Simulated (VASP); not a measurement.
# BIr (P-6m2) in VASP: single point with r2SCAN

Aim: the single point of BIr with r2SCAN.

Program: VASP 6.6.1. These are calculated values, not measurements. Logs are shortened: lines on timing, memory, paths and dates and some standing lists are left out, and cuts for length are marked.

## Step 1: The cell of the first run

Symmetry: P-6m2, No. 187, hexagonal system. Conventional cell: a = 3.042 Å, b = 3.042 Å, c = 2.703 Å, α = 90.00°, β = 90.00°, γ = 120.00°. B (site symmetry -6m2) has 6 Ir at 2.22 Å and 2 B at 2.70 Å within 2.9 Å. Ir (site symmetry -6m2) has 6 B at 2.22 Å and 2 Ir at 2.70 Å within 2.9 Å.

## Step 2: Single point, r2SCAN

POSCAR reads:

```
BIr
1.0
    3.0421080800      0.0000000000      0.0000000000
   -1.5210540400      2.6345428800      0.0000000000
    0.0000000000      0.0000000000      2.7029723100
B Ir
1 1
Direct
    0.3333333287      0.6666666705      0.4999999982
    0.0000000000      0.0000000000      0.0000000000
```

INCAR.step1 reads:

```
SYSTEM = BIr
PREC     = Accurate       ! precision mode
ENCUT    = 520            ! plane-wave cutoff, eV
ISMEAR   = 1              ! smearing method
SIGMA    = 0.1            ! smearing width, eV
LREAL    = .False.        ! projectors in reciprocal space
LASPH    = .True.         ! aspherical terms in the spheres
NELM     = 80             ! most SCF steps
NBANDS   = 13             ! bands
GGA      = PE             ! functional
ALGO     = Normal         ! electronic algorithm
EDIFF    = 1E-4           ! SCF threshold, eV
LWAVE    = .True.         ! write WAVECAR
LCHARG   = .False.        ! write CHGCAR
```

INCAR.step2 reads:

```
SYSTEM = BIr
PREC     = Accurate       ! precision mode
ENCUT    = 520            ! plane-wave cutoff, eV
EDIFF    = 1E-6           ! SCF threshold, eV
ISMEAR   = 1              ! smearing method
SIGMA    = 0.1            ! smearing width, eV
LREAL    = .False.        ! projectors in reciprocal space
LASPH    = .True.         ! aspherical terms in the spheres
NELM     = 80             ! most SCF steps
ALGO     = Normal         ! electronic algorithm
ISIF     = 2              ! what is computed and relaxed
LWAVE    = .False.        ! write WAVECAR
LCHARG   = .False.        ! write CHGCAR
METAGGA  = R2SCAN         ! meta-GGA
LMIXTAU  = .True.       
NBANDS   = 13             ! bands
ISTART   = 1
```

KPOINTS reads:

```
Automatic mesh
0
Gamma
  8 8 8
  0 0 0
```

Potentials or basis: VASP PAW PBE potentials, release 64 (B, Ir).

On the command line:

```
> cat potpaw_PBE.64/B/POTCAR potpaw_PBE.64/Ir/POTCAR > POTCAR
> cp INCAR.step1 INCAR
> mpirun -np 1 vasp_std > vasp.out
> cp INCAR.step2 INCAR
> mpirun -np 1 vasp_std > vasp.out
```

OUTCAR:

```text
SYSTEM = BIr
   PREC = Accurate
   ENCUT = 520
   EDIFF = 1E-6
   ISMEAR = 1
   LREAL = .False.
   LASPH = .True.
   NELM = 80
   ISIF = 2
   METAGGA = R2SCAN
   ISTART = 1

 ion  position               nearest neighbor table
   1  0.333  0.667  0.500-   2 2.22   2 2.22   2 2.22   2 2.22   2 2.22   2 2.22
   2  0.000  0.000  0.000-   1 2.22   1 2.22   1 2.22   1 2.22   1 2.22   1 2.22

  LATTYP: Found a hexagonal cell.
 ALAT       =     3.0421080800
 C/A-ratio  =     0.8885194868

  Lattice vectors:

 A1 = (   3.0421080800,   0.0000000000,   0.0000000000)
 A2 = (  -1.5210540400,   2.6345428800,   0.0000000000)
 A3 = (   0.0000000000,   0.0000000000,   2.7029723100)

Analysis of symmetry for initial positions (statically):
=====================================================================
 Subroutine PRICEL returns:
 Original cell was already a primitive cell.

 Routine SETGRP: Setting up the symmetry group for a
 hexagonal supercell.

 Subroutine GETGRP returns: Found 12 space group operations
 (whereof 12 operations were pure point group operations)
 out of a pool of 24 trial point group operations.

The static configuration has the point symmetry D_3h.

Analysis of symmetry for dynamics (positions and initial velocities):
=====================================================================
 Subroutine PRICEL returns:
 Original cell was already a primitive cell.

 Routine SETGRP: Setting up the symmetry group for a
 hexagonal supercell.

 Subroutine GETGRP returns: Found 12 space group operations
 (whereof 12 operations were pure point group operations)
 out of a pool of 24 trial point group operations.

The dynamic configuration has the point symmetry D_3h.

 Subroutine INISYM returns: Found 12 space group operations
 (whereof 12 operations are pure point group operations),
 and found     1 'primitive' translations

----------------------------------------------------------------------------------------

                                     Primitive cell

  volume of cell :      21.6631

  direct lattice vectors                    reciprocal lattice vectors
     3.042108080  0.000000000  0.000000000     0.328719419  0.189786245  0.000000000
    -1.521054040  2.634542880  0.000000000     0.000000000  0.379572490  0.000000000
     0.000000000  0.000000000  2.702972310     0.000000000  0.000000000  0.369963094

  length of vectors
     3.042108080  3.042108081  2.702972310     0.379572490  0.379572490  0.369963094

  position of ions in fractional coordinates (direct lattice)
     0.333333329  0.666666670  0.499999998
     0.000000000  0.000000000  0.000000000

  ion indices of the primitive-cell ions
   primitive index   ion index
                 1           1
                 2           2

----------------------------------------------------------------------------------------

 KPOINTS: Automatic mesh

Automatic generation of k-mesh.
 Grid dimensions read from file:
 generate k-points for:    8    8    8

 Generating k-lattice:

  Cartesian coordinates                     Fractional coordinates (reciprocal lattice)
     0.041089927  0.023723281  0.000000000     0.125000000  0.000000000  0.000000000
     0.000000000  0.047446561  0.000000000     0.000000000  0.125000000  0.000000000
     0.000000000  0.000000000  0.046245387     0.000000000  0.000000000  0.125000000

  Length of vectors
     0.047446561  0.047446561  0.046245387

  Shift w.r.t. Gamma in fractional coordinates (k-lattice)
     0.000000000  0.000000000  0.000000000

 Subroutine IBZKPT returns following result:
 ===========================================

 Found     50 irreducible k-points:

 Following reciprocal coordinates:
            Coordinates               Weight
  0.000000  0.000000  0.000000      1.000000
  0.125000  0.000000  0.000000      6.000000
  0.250000  0.000000  0.000000      6.000000
  0.375000  0.000000  0.000000      6.000000
  0.500000  0.000000  0.000000      3.000000
  0.125000  0.125000  0.000000      6.000000
[... 16 lines left out ...]
  0.250000  0.000000  0.250000     12.000000
  0.375000  0.000000  0.250000     12.000000
 [... further k-points ...]
   k-points           NKPTS =     50   k-points in BZ     NKDIM =     50   number of bands    NBANDS=     13
   number of dos      NEDOS =    301   number of ions     NIONS =      2
   total plane-waves  NPLWV =  11520
   dimension x,y,z NGX =    24 NGY =   24 NGZ =   20
   dimension x,y,z NGXF=    48 NGYF=   48 NGZF=   40
   ions per type =               1   1
   NGX,Y,Z   is equivalent  to a cutoff of  13.12, 13.12, 12.30 a.u.
   NGXF,Y,Z  is equivalent  to a cutoff of  26.23, 26.23, 24.60 a.u.
 SYSTEM =  BIr
   PREC   = accura    normal or accurate (medium, high low for compatibility)
   ISTART =      1    job   : 0-new  1-cont  2-samecut
   ICHARG =      0    charge: 1-file 2-atom 10-const
   ISPIN  =      1    spin polarized calculation?
   LNONCOLLINEAR =      F non collinear calculations
   LSORBIT =      F    spin-orbit coupling
   LASPH  =      T    aspherical Exc in radial PAW
   ENCUT  =  520.0 eV  38.22 Ry    6.18 a.u.   5.66  5.66  5.03*2*pi/ulx,y,z
   NELM   =     80;   NELMIN=  2; NELMDL=  0     # of ELM steps
   EDIFF  = 0.1E-05   stopping-criterion for ELM
   LREAL  =      F    real-space projection
   EDIFFG = 0.1E-04   stopping-criterion for IOM
   NSW    =      0    number of steps for IOM
   IBRION =     -1    ionic relax: 0-MD 1-quasi-New 2-CG
   NFREE  =      0    steps in history (QN), initial steepest desc. (CG)
   ISIF   =      2    stress and relaxation
   ISYM   =      2    0-nonsym 1-usesym 2-fastsym
   POTIM  = 0.5000    time-step for ionic-motion
   TEBEG  =    0.0;   TEEND  =   0.0 temperature during run
   PSTRESS=    0.0 pullay stress
   NELECT =      12.0000    total number of electrons
   NUPDOWN=      -1.0000    fix difference up-down
   EMIN   =  10.00;   EMAX   =-10.00  energy-range for DOS
   EFERMI =   0.00;   METHOD = LEGACY
   ISMEAR =     1;   SIGMA  =   0.10  broadening in eV -4-tet -1-fermi 0-gaus
   EFERMI_NEDOS =   21; number of points for ismear=-14 and -15
   IALGO  =     38    algorithm
   IMIX   =      4    mixing-type and parameters
     AMIX     =   0.40;   BMIX     =  1.00
     AMIX_MAG =   1.60;   BMIX_MAG =  1.00
  volume/ion in A,a.u.               =      10.83        73.10
  Fermi-wavevector in a.u.,A,eV,Ry     =   1.344502  2.540740 24.595051  1.807685
  Thomas-Fermi vector in A             =   2.472490
   LORBIT       =      0    0 simple, 1 ext, 2 COOP (PROOUT), +10 PAW based schemes
   METAGGA = R2SCAN    functional components
   LHFCALC =     F    Hartree Fock is set to
   AEXX    =    0.0000 exact exchange contribution
   IVDW    =     0    specifies the selected vdW correction
   LEPSILON=     F    determine dielectric tensor
   LRPA    =     F    only Hartree local field effects (RPA)
 non-spin polarized calculation
 Methfessel and Paxton  Order N= 1 SIGMA  =   0.10
  energy-cutoff  :      520.00
  volume of cell :       21.66
 maximum number of plane-waves:       594
 NGX is ok and might be reduce to    24
   NGX = 11   NGY = 11   NGZ = 11

 number of electron      12.0000001 magnetization

 Free energy of the ion-electron system (eV)
  ---------------------------------------------------
  ext. energy  EPLUGINS =         0.00000000
  ---------------------------------------------------
  free energy    TOTEN  =       -60.10436811 eV

  energy without entropy =      -60.10292573  energy(sigma->0) =      -60.10388732

 E-fermi :   9.1315     XC(G=0): -14.2822

 val. band max:        9.0898754465   @ k =   0.3750   0.1250   0.0000
 cond. band min:       9.1435708304   @ k =   0.2500   0.2500   0.3750
 fundamental gap:      0.0536953840
 Fermi energy:         9.1314821270

 k-point     1 :       0.0000    0.0000    0.0000
  band No.  band energies     occupation
      1      -4.8355      2.00000
      2       2.4839      2.00000
      3       3.7980      2.00000
      4       3.7980      2.00000
      5       7.9522      2.00000
      6       7.9522      2.00000
      7      12.1226      0.00000
      8      15.1981      0.00000
      9      15.1981      0.00000
     10      18.0235      0.00000
     11      23.7283      0.00000
     12      23.7283      0.00000
     13      24.4882      0.00000

 k-point     2 :       0.1250    0.0000    0.0000
  band No.  band energies     occupation
      1      -4.4595      2.00000
      2       2.4977      2.00000
      3       3.5681      2.00000
      4       4.1412      2.00000
      5       7.2620      2.00000
      6       7.8895      2.00000
      7      13.0940      0.00000
      8      14.1477      0.00000
      9      14.4883      0.00000
     10      18.9040      0.00000
     11      22.7164      0.00000
     12      24.7746      0.00000
     13      26.0389      0.00000

 k-point     3 :       0.2500    0.0000    0.0000
  band No.  band energies     occupation
      1      -3.4319      2.00000
      2       2.1567      2.00000
      3       3.4657      2.00000
      4       5.1096      2.00000
      5       6.1675      2.00000
      6       7.7412      2.00000
      7      12.0015      0.00000
      8      12.9476      0.00000
      9      14.8728      0.00000
     10      20.5080      0.00000
     11      22.9756      0.00000
     12      25.5453      0.00000
     13      27.1759      0.00000
[... 305 lines left out ...]
 k-point    23 :       0.2500    0.0000    0.2500
  band No.  band energies     occupation
      1      -2.1050      2.00000
      2       2.6140      2.00000
      3       3.8884      2.00000
      4       4.6235      2.00000
      5       5.0522      2.00000
      6       6.5385      2.00000
      7      11.8654      0.00000
      8      14.3116      0.00000
      9      15.1506      0.00000
     10      20.3289      0.00000
     11      21.6869      0.00000
     12      26.3196      0.00000
     13      27.4453      0.00000

 k-point    24 :       0.3750    0.0000    0.2500
  band No.  band energies     occupation
      1      -1.1136      2.00000
      2       1.7032      2.00000
      3       3.8616      2.00000
      4       4.4470      2.00000
      5       5.7618      2.00000
      6       7.5750      2.00000
      7      10.8930     -0.00000
      8      14.4291      0.00000
      9      14.4360      0.00000
     10      19.2745      0.00000
     11      22.5900      0.00000
     12      26.5470      0.00000
     13      27.4826      0.00000

 [... further k-points ...]
[... 5 lines left out ...]
  --------------------------------------------------------------------------------------
  -------------------------------------------------------------------------------------
  Total       -0.0225270     -0.0225270      0.1847930      0.0000000     -0.0000000      0.0000000
  in kB       -1.6660652     -1.6660652     13.6670474      0.0000000     -0.0000000      0.0000000
  external PRESSURE =       3.4449723 kB  Pullay stress =       0.0000000 kB

 VOLUME and BASIS-vectors are now :
 -----------------------------------------------------------------------------
  energy-cutoff  :      520.00
  volume of cell :       21.66
      direct lattice vectors                 reciprocal lattice vectors
     3.042108080  0.000000000  0.000000000     0.328719419  0.189786245  0.000000000
    -1.521054040  2.634542880  0.000000000     0.000000000  0.379572490  0.000000000
     0.000000000  0.000000000  2.702972310     0.000000000  0.000000000  0.369963094

 POSITION                                       TOTAL-FORCE (eV/Angst)
 -----------------------------------------------------------------------------------
     -0.00000      1.75636      1.35149         0.000000     -0.000000      0.000000
      0.00000      0.00000      0.00000         0.000000      0.000000      0.000000
 -----------------------------------------------------------------------------------
    total drift:                                0.000001     -0.000000      0.000000

  FREE ENERGIE OF THE ION-ELECTRON SYSTEM (eV)
  ---------------------------------------------------
  free  energy   TOTEN  =       -60.1043681144 eV

  energy  without entropy=      -60.1029257324  energy(sigma->0) =      -60.10388732
```

Run time: 47 s. Hardware: 1 thread of Intel Xeon Platinum 8488C (Sapphire Rapids), shared host; peak memory 0.15 GiB.

Results:

```yaml
Free_energy: -60.1044 eV
Pressure: 0.3 GPa
Band_gap_on_the_k_mesh: zero (bands 6 and 7 overlap by 1.11 eV)
```

Caveat: the PAW data sets were made with another functional, which shifts forces and pressure a little; spin-orbit coupling is left out, which moves the levels of the heavy elements.
